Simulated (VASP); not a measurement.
CaPb under changes of volume

One of the cells (30.022 Å³/atom); the others are scaled copies at fixed shape and fractional positions:

```
CELL_PARAMETERS angstrom
3.59026 0.00000 0.00000
0.00000 3.59026 0.00000
0.00000 0.00000 4.65816
ATOMIC_POSITIONS crystal
Pb 0.50000 0.50000 0.50000
Ca 0.00000 0.00000 0.00000
```

The cell comes from a database or a generator and needn't be the stable form of this composition.

* Program: VASP 6.6.1
* Functional: PBE
* Potentials or basis: VASP PAW PBE potentials, release 64 (Pb_d, Ca_sv)
* Cutoff: 520 eV
* k mesh: 8 × 8 × 6
* Occupations: fermi-dirac, width 0.05 eV
* Spin: no spin polarisation

```csv
volume (Å³/atom),energy over the lowest point (meV/atom),pressure (GPa)
27.667,26.70,3.6
28.256,15.12,2.6
28.844,7.04,1.7
30.022,0.00,0.2
30.610,?,?
31.199,3.19,-1.1
```

Task: What does the run at 30.610 Å³/atom give?

Result: Energy over the lowest point 0.45 meV/atom; pressure -0.5 GPa.

Worked out: A Birch-Murnaghan fit of order 3 (a polynomial in V^(-2/3)) to the other rows has its minimum at 30.21 Å³/atom with B0 = V·E''(V) = 34 GPa and B' = 4.3 at fixed shape and positions, which overstates the stiffness. It gives 0.44 meV/atom at 30.610 Å³/atom, against the run's 0.45, and -dE/dV = -0.4 GPa, against -0.5.

Energies are extrapolated to zero smearing.

Timing: 6 timed runs behind this (PBE equation of state; inputs of 2 atoms) needed 66 to 95 s of wall time each (median 72 s), on one MPI rank of Intel Xeon Platinum 8375C (Ice Lake). Launch command: `mpirun -np 1 vasp_std > vasp.out`. The hosts were shared with other jobs.
